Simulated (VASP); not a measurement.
# NaSe (Fm-3m) in VASP: a series of runs

The runs below take NaSe through single point, with BLYP+D3(BJ), PBEsol+D3(BJ), PBEsol.

Program: VASP 6.6.1. These are calculated values, not measurements. Logs are shortened: lines on timing, memory, paths and dates and some standing lists are left out, and cuts for length are marked.

## Step 1: The cell of the first run

The structure is cubic, space group Fm-3m (No. 225). Conventional cell: a = 5.718 Å, b = 5.718 Å, c = 5.718 Å, α = 90.00°, β = 90.00°, γ = 90.00°. Na (site symmetry m-3m) has 6 Se at 2.86 Å within 3.8 Å. Within 3.8 Å of Se (site symmetry m-3m) lie 6 Na at 2.86 Å.

## Step 2: Single point, BLYP+D3(BJ)

The input, INCAR:

```
SYSTEM = NaSe
  PREC = Accurate
  ENCUT = 520
  EDIFF = 1E-7
  ISMEAR = 1
  SIGMA = 0.1
  LREAL = .FALSE.
  LASPH = .TRUE.
  NELM = 60
  ALGO = Normal
  ISIF = 2
  LWAVE = .FALSE.
  LCHARG = .FALSE.
  GGA = B5
  ALDAX = 1.0
  AGGAX = 1.0
  AGGAC = 1.0
  ALDAC = 0.0
  IVDW = 12
  VDW_S6 = 1.0
  VDW_S8 = 2.6996
  VDW_A1 = 0.4298
  VDW_A2 = 4.2359
  NBANDS = 14
```

The input, KPOINTS:

```
regular mesh
0
G
  6 6 6
  0 0 0
```

The input, POSCAR:

```
NaSe
1.0
    0.0000000000      2.8592497857      2.8592497857
    2.8592497857      0.0000000000      2.8592497857
    2.8592497857      2.8592497857      0.0000000000
Na Se
1 1
Direct
    0.0000000000      0.0000000000      0.0000000000
    0.5000000000      0.5000000000      0.5000000000
```

Potentials or basis: VASP PAW PBE potentials, release 64 (Na_pv, Se).

Started as:

```console
$ cat potpaw_PBE.64/Na_pv/POTCAR potpaw_PBE.64/Se/POTCAR > POTCAR
$ mpirun -np 1 vasp_std > vasp.out
```

OUTCAR:

```text
SYSTEM = NaSe
   PREC = Accurate
   ENCUT = 520
   EDIFF = 1E-7
   ISMEAR = 1
   LREAL = .FALSE.
   LASPH = .TRUE.
   NELM = 60
   ISIF = 2
   GGA = B5
   IVDW = 12
 IVDW          = 12

 ion  position               nearest neighbor table
   1  0.000  0.000  0.000-
   2  0.500  0.500  0.500-

  LATTYP: Found a face centered cubic cell.
 ALAT       =     5.7184995714

  Lattice vectors:

 A1 = (   0.0000000000,   2.8592497857,   2.8592497857)
 A2 = (   2.8592497857,   0.0000000000,   2.8592497857)
 A3 = (   2.8592497857,   2.8592497857,   0.0000000000)

Analysis of symmetry for initial positions (statically):
=====================================================================
 Subroutine PRICEL returns:
 Original cell was already a primitive cell.

 Routine SETGRP: Setting up the symmetry group for a
 face centered cubic supercell.

 Subroutine GETGRP returns: Found 48 space group operations
 (whereof 48 operations were pure point group operations)
 out of a pool of 48 trial point group operations.

The static configuration has the point symmetry O_h .

Analysis of symmetry for dynamics (positions and initial velocities):
=====================================================================
 Subroutine PRICEL returns:
 Original cell was already a primitive cell.

 Routine SETGRP: Setting up the symmetry group for a
 face centered cubic supercell.

 Subroutine GETGRP returns: Found 48 space group operations
 (whereof 48 operations were pure point group operations)
 out of a pool of 48 trial point group operations.

The dynamic configuration has the point symmetry O_h .

 Subroutine INISYM returns: Found 48 space group operations
 (whereof 48 operations are pure point group operations),
 and found     1 'primitive' translations

----------------------------------------------------------------------------------------

                                     Primitive cell

  volume of cell :      46.7505

  direct lattice vectors                    reciprocal lattice vectors
     0.000000000  2.859249786  2.859249786    -0.174871046  0.174871046  0.174871046
     2.859249786  0.000000000  2.859249786     0.174871046 -0.174871046  0.174871046
     2.859249786  2.859249786  0.000000000     0.174871046  0.174871046 -0.174871046

  length of vectors
     4.043589825  4.043589825  4.043589825     0.302885536  0.302885536  0.302885536

  position of ions in fractional coordinates (direct lattice)
     0.000000000  0.000000000  0.000000000
     0.500000000  0.500000000  0.500000000

  ion indices of the primitive-cell ions
   primitive index   ion index
                 1           1
                 2           2

----------------------------------------------------------------------------------------

 KPOINTS: regular mesh

Automatic generation of k-mesh.
 Grid dimensions read from file:
 generate k-points for:    6    6    6

 Generating k-lattice:

  Cartesian coordinates                     Fractional coordinates (reciprocal lattice)
    -0.029145174  0.029145174  0.029145174     0.166666667  0.000000000  0.000000000
     0.029145174 -0.029145174  0.029145174     0.000000000  0.166666667  0.000000000
     0.029145174  0.029145174 -0.029145174     0.000000000  0.000000000  0.166666667

  Length of vectors
     0.050480923  0.050480923  0.050480923

  Shift w.r.t. Gamma in fractional coordinates (k-lattice)
     0.000000000  0.000000000  0.000000000

 Subroutine IBZKPT returns following result:
 ===========================================

 Found     16 irreducible k-points:

 Following reciprocal coordinates:
            Coordinates               Weight
  0.000000  0.000000  0.000000      1.000000
  0.166667  0.000000  0.000000      8.000000
  0.333333  0.000000  0.000000      8.000000
  0.500000  0.000000  0.000000      4.000000
  0.166667  0.166667  0.000000      6.000000
  0.333333  0.166667  0.000000     24.000000
[... 8 lines left out ...]
 -0.333333  0.333333  0.166667     24.000000
 -0.333333  0.500000  0.166667     12.000000
   k-points           NKPTS =     16   k-points in BZ     NKDIM =     16   number of bands    NBANDS=     14
   number of dos      NEDOS =    301   number of ions     NIONS =      2
   total plane-waves  NPLWV =  27000
   dimension x,y,z NGX =    30 NGY =   30 NGZ =   30
   dimension x,y,z NGXF=    60 NGYF=   60 NGZF=   60
   ions per type =               1   1
   NGX,Y,Z   is equivalent  to a cutoff of  12.33, 12.33, 12.33 a.u.
   NGXF,Y,Z  is equivalent  to a cutoff of  24.67, 24.67, 24.67 a.u.
 SYSTEM =  NaSe
   PREC   = accura    normal or accurate (medium, high low for compatibility)
   ISTART =      0    job   : 0-new  1-cont  2-samecut
   ICHARG =      2    charge: 1-file 2-atom 10-const
   ISPIN  =      1    spin polarized calculation?
   LNONCOLLINEAR =      F non collinear calculations
   LSORBIT =      F    spin-orbit coupling
   LASPH  =      T    aspherical Exc in radial PAW
   ENCUT  =  520.0 eV  38.22 Ry    6.18 a.u.   7.52  7.52  7.52*2*pi/ulx,y,z
   NELM   =     60;   NELMIN=  2; NELMDL= -5     # of ELM steps
   EDIFF  = 0.1E-06   stopping-criterion for ELM
   LREAL  =      F    real-space projection
   EDIFFG = 0.1E-05   stopping-criterion for IOM
   NSW    =      0    number of steps for IOM
   IBRION =     -1    ionic relax: 0-MD 1-quasi-New 2-CG
   NFREE  =      0    steps in history (QN), initial steepest desc. (CG)
   ISIF   =      2    stress and relaxation
   ISYM   =      2    0-nonsym 1-usesym 2-fastsym
   POTIM  = 0.5000    time-step for ionic-motion
   TEBEG  =    0.0;   TEEND  =   0.0 temperature during run
   PSTRESS=    0.0 pullay stress
   NELECT =      13.0000    total number of electrons
   NUPDOWN=      -1.0000    fix difference up-down
   EMIN   =  10.00;   EMAX   =-10.00  energy-range for DOS
   EFERMI =   0.00;   METHOD = LEGACY
   ISMEAR =     1;   SIGMA  =   0.10  broadening in eV -4-tet -1-fermi 0-gaus
   EFERMI_NEDOS =   21; number of points for ismear=-14 and -15
   IALGO  =     38    algorithm
   IMIX   =      4    mixing-type and parameters
     AMIX     =   0.40;   BMIX     =  1.00
     AMIX_MAG =   1.60;   BMIX_MAG =  1.00
  volume/ion in A,a.u.               =      23.38       157.74
  Fermi-wavevector in a.u.,A,eV,Ry     =   1.068548  2.019262 15.535049  1.141794
  Thomas-Fermi vector in A             =   2.204199
   LORBIT       =      0    0 simple, 1 ext, 2 COOP (PROOUT), +10 PAW based schemes
   GGA     = B5    functional components
   LHFCALC =     F    Hartree Fock is set to
   AEXX    =    0.0000 exact exchange contribution
   IVDW    =    12    specifies the selected vdW correction
   LEPSILON=     F    determine dielectric tensor
   LRPA    =     F    only Hartree local field effects (RPA)
 non-spin polarized calculation
 Methfessel and Paxton  Order N= 1 SIGMA  =   0.10
  energy-cutoff  :      520.00
  volume of cell :       46.75
 maximum number of plane-waves:      1278
   NGX = 15   NGY = 15   NGZ = 15

 number of electron      12.9999995 magnetization

 Free energy of the ion-electron system (eV)
  ---------------------------------------------------
  ext. energy  EPLUGINS =         0.00000000
  ---------------------------------------------------
  free energy    TOTEN  =        -4.95395967 eV

  energy without entropy =       -4.95338099  energy(sigma->0) =       -4.95376678

 E-fermi :   1.1792     XC(G=0):  -8.1946

 val. band max:        1.1190304707   @ k =   0.5000   0.1667   0.0000
 cond. band min:       1.1881953613   @ k =   0.3333   0.1667   0.0000
 fundamental gap:      0.0691648907
 Fermi energy:         1.1792261968

 k-point     1 :       0.0000    0.0000    0.0000
  band No.  band energies     occupation
      1     -21.1708      2.00000
      2     -21.1708      2.00000
      3     -21.1708      2.00000
      4     -10.5316      2.00000
      5       1.7624     -0.00000
      6       1.7624     -0.00000
      7       1.7624     -0.00000
      8       5.9018      0.00000
      9      10.2755      0.00000
     10      10.2755      0.00000
     11      10.2755      0.00000
     12      12.6960      0.00000
     13      12.6960      0.00000
     14      13.6630      0.00000

 k-point     2 :       0.1667    0.0000    0.0000
  band No.  band energies     occupation
      1     -21.1775      2.00000
      2     -21.1713      2.00000
      3     -21.1713      2.00000
      4     -10.3879      2.00000
      5       0.6820      2.00000
      6       1.6339     -0.00000
      7       1.6339     -0.00000
      8       6.8883      0.00000
      9       9.8315      0.00000
     10      10.6145      0.00000
     11      10.6145      0.00000
     12      12.2527      0.00000
     13      12.2527      0.00000
     14      14.7791      0.00000

 k-point     3 :       0.3333    0.0000    0.0000
  band No.  band energies     occupation
      1     -21.1906      2.00000
      2     -21.1721      2.00000
      3     -21.1721      2.00000
      4     -10.0725      2.00000
      5      -0.8119      2.00000
      6       1.3999     -0.00774
      7       1.3999     -0.00774
      8       7.2315      0.00000
      9      10.3718      0.00000
     10      10.3719      0.00000
     11      11.1837      0.00000
     12      13.5058      0.00000
     13      13.5058      0.00000
     14      13.9481      0.00000
[... 188 lines left out ...]
 k-point    15 :      -0.3333    0.3333    0.1667
  band No.  band energies     occupation
      1     -21.1891      2.00000
      2     -21.1813      2.00000
      3     -21.1764      2.00000
      4      -9.7863      2.00000
      5      -0.7791      2.00000
      6      -0.0077      2.00000
      7       0.7688      2.00000
      8       8.7149      0.00000
      9       9.0512      0.00000
     10      10.6010      0.00000
     11      11.5744      0.00000
     12      13.8224      0.00000
     13      15.7871      0.00000
     14      16.9213      0.00000

 k-point    16 :      -0.3333    0.5000    0.1667
  band No.  band energies     occupation
      1     -21.1871      2.00000
      2     -21.1814      2.00000
      3     -21.1795      2.00000
      4      -9.7545      2.00000
      5      -0.7139      2.00000
      6       0.1069      2.00000
      7       0.4307      2.00000
      8       7.9774      0.00000
      9       8.5642      0.00000
     10      11.4509      0.00000
     11      11.8406      0.00000
     12      15.6463      0.00000
     13      16.4774      0.00000
     14      16.5661      0.00000

------------------------ aborting loop because EDIFF is reached ----------------------------------------

 Edisp (eV)   -1.35334

 E8    (eV) :    -1.0061

  FORCE on cell =-STRESS in cart. coord.  units (eV):
  Direction    XX          YY          ZZ          XY          YZ          ZX
  --------------------------------------------------------------------------------------
  -------------------------------------------------------------------------------------
  Total       0.02294     0.02294     0.02294     0.00000     0.00000    -0.00000
  in kB       0.78624     0.78624     0.78624     0.00000     0.00000    -0.00000
  external pressure =        0.79 kB  Pullay stress =        0.00 kB

 VOLUME and BASIS-vectors are now :
 -----------------------------------------------------------------------------
  energy-cutoff  :      520.00
  volume of cell :       46.75
      direct lattice vectors                 reciprocal lattice vectors
     0.000000000  2.859249786  2.859249786    -0.174871046  0.174871046  0.174871046
     2.859249786  0.000000000  2.859249786     0.174871046 -0.174871046  0.174871046
     2.859249786  2.859249786  0.000000000     0.174871046  0.174871046 -0.174871046

 POSITION                                       TOTAL-FORCE (eV/Angst)
 -----------------------------------------------------------------------------------
      0.00000      0.00000      0.00000        -0.000000      0.000000      0.000000
      2.85925      2.85925      2.85925         0.000000     -0.000000     -0.000000
 -----------------------------------------------------------------------------------
    total drift:                               -0.000000      0.000000      0.000000

  FREE ENERGIE OF THE ION-ELECTRON SYSTEM (eV)
  ---------------------------------------------------
  free  energy   TOTEN  =        -6.3073037089 eV

  energy  without entropy=       -6.3067250236  energy(sigma->0) =       -6.30711081
```

Wall time 18 s (1 thread of Intel Xeon Platinum 8259CL at 2.50GHz (Skylake/Cascade Lake), shared host); peak memory 0.17 GiB.

Results:

| Quantity | Value |
| --- | --- |
| Free energy | -6.3073 eV |
| Pressure | 0.1 GPa |
| Band gap on the k mesh | zero (an odd number of electrons rules out a gap without spin polarisation) |
| Dispersion energy per atom | -0.677 eV |

Caveat: the PAW data sets were made with another functional, which shifts forces and pressure a little.

## Step 3: Single point, PBEsol+D3(BJ)

This run uses another cell than the first one, of 23.07 Å³/atom.

The input, INCAR:

```
SYSTEM = NaSe
PREC = Accurate
ENCUT = 520
EDIFF = 1E-6
ISMEAR = 1
SIGMA = 0.1
LREAL = .FALSE.
LASPH = .TRUE.
NELM = 100
ALGO = Normal
ISIF = 2
LWAVE = .FALSE.
LCHARG = .TRUE.
GGA = PS
IVDW = 12
LELF = .TRUE.
LVHAR = .TRUE.
NBANDS = 14
```

KPOINTS is that of step 2.

The input, POSCAR:

```
NaSe
1.0
    0.0000000000      2.8465588419      2.8465588419
    2.8465588419      0.0000000000      2.8465588419
    2.8465588419      2.8465588419      0.0000000000
Na Se
1 1
Direct
    0.0000000000      0.0000000000      0.0000000000
    0.5000000000      0.5000000000      0.5000000000
```

Potentials or basis: VASP PAW PBE potentials, release 64 (Na_pv, Se).

Started as:

```console
$ cat potpaw_PBE.64/Na_pv/POTCAR potpaw_PBE.64/Se/POTCAR > POTCAR
$ mpirun -np 1 vasp_std > vasp.out
```

OUTCAR:

```text
SYSTEM = NaSe
   PREC = Accurate
   ENCUT = 520
   EDIFF = 1E-6
   ISMEAR = 1
   LREAL = .FALSE.
   LASPH = .TRUE.
   NELM = 100
   ISIF = 2
   GGA = PS
   IVDW = 12
 IVDW          = 12

 ion  position               nearest neighbor table
   1  0.000  0.000  0.000-
   2  0.500  0.500  0.500-

  LATTYP: Found a face centered cubic cell.
 ALAT       =     5.6931176838

  Lattice vectors:

 A1 = (   0.0000000000,   2.8465588419,   2.8465588419)
[... 446 lines left out ...]
     14      16.2431      0.00000

------------------------ aborting loop because EDIFF is reached ----------------------------------------

 Edisp (eV)   -0.55287

 E8    (eV) :    -0.3696

  FORCE on cell =-STRESS in cart. coord.  units (eV):
  Direction    XX          YY          ZZ          XY          YZ          ZX
  --------------------------------------------------------------------------------------
  -------------------------------------------------------------------------------------
  Total       0.02858     0.02858     0.02858     0.00000     0.00000    -0.00000
  in kB       0.99274     0.99274     0.99274     0.00000     0.00000    -0.00000
  external pressure =        0.99 kB  Pullay stress =        0.00 kB

 VOLUME and BASIS-vectors are now :
 -----------------------------------------------------------------------------
  energy-cutoff  :      520.00
  volume of cell :       46.13
      direct lattice vectors                 reciprocal lattice vectors
     0.000000000  2.846558842  2.846558842    -0.175650681  0.175650681  0.175650681
     2.846558842  0.000000000  2.846558842     0.175650681 -0.175650681  0.175650681
     2.846558842  2.846558842  0.000000000     0.175650681  0.175650681 -0.175650681

 POSITION                                       TOTAL-FORCE (eV/Angst)
 -----------------------------------------------------------------------------------
      0.00000      0.00000      0.00000        -0.000000      0.000000      0.000000
      2.84656      2.84656      2.84656         0.000000      0.000000     -0.000000
 -----------------------------------------------------------------------------------
    total drift:                               -0.000000      0.000000      0.000000

  FREE ENERGIE OF THE ION-ELECTRON SYSTEM (eV)
  ---------------------------------------------------
  free  energy   TOTEN  =        -6.5054073885 eV

  energy  without entropy=       -6.5051947238  energy(sigma->0) =       -6.50533650
```

OSZICAR:

```text
N       E                     dE             d eps       ncg     rms          rms(c)
DAV:   1     0.765583533155E+02    0.76558E+02   -0.62678E+03   448   0.845E+02
DAV:   2    -0.490939840602E+00   -0.77049E+02   -0.73126E+02   496   0.237E+02
DAV:   3    -0.590020938328E+01   -0.54093E+01   -0.52283E+01   580   0.559E+01
DAV:   4    -0.598422140185E+01   -0.84012E-01   -0.83975E-01   472   0.704E+00
DAV:   5    -0.598514212784E+01   -0.92073E-03   -0.92069E-03   604   0.827E-01    0.130E+00
DAV:   6    -0.595878938901E+01    0.26353E-01   -0.21171E-02   550   0.149E+00    0.809E-01
DAV:   7    -0.595259473369E+01    0.61947E-02   -0.19632E-02   664   0.116E+00    0.247E-01
DAV:   8    -0.595255102025E+01    0.43713E-04   -0.13823E-03   526   0.391E-01    0.545E-02
DAV:   9    -0.595253640847E+01    0.14612E-04   -0.59496E-05   562   0.112E-01    0.198E-02
DAV:  10    -0.595253862304E+01   -0.22146E-05   -0.53499E-06   532   0.220E-02    0.348E-03
DAV:  11    -0.595253840299E+01    0.22005E-06   -0.50214E-07   386   0.108E-02
   1 F= -.65054074E+01 E0= -.65053365E+01  d E =-.212665E-03
```

Wall time 10 s (1 thread of Intel Xeon Platinum 8259CL at 2.50GHz (Skylake/Cascade Lake), shared host); peak memory 0.17 GiB.

Results:

* Free energy: -6.5054 eV
* Pressure: 0.1 GPa
* Band gap on the k mesh: zero (an odd number of electrons rules out a gap without spin polarisation)
* Dispersion energy per atom: -0.276 eV

Caveat: the PAW data sets were made with another functional, which shifts forces and pressure a little.

(Part 1 of 2 ends here.)

The gap in the log of VASP goes by the Fermi energy; the results here count the filled bands.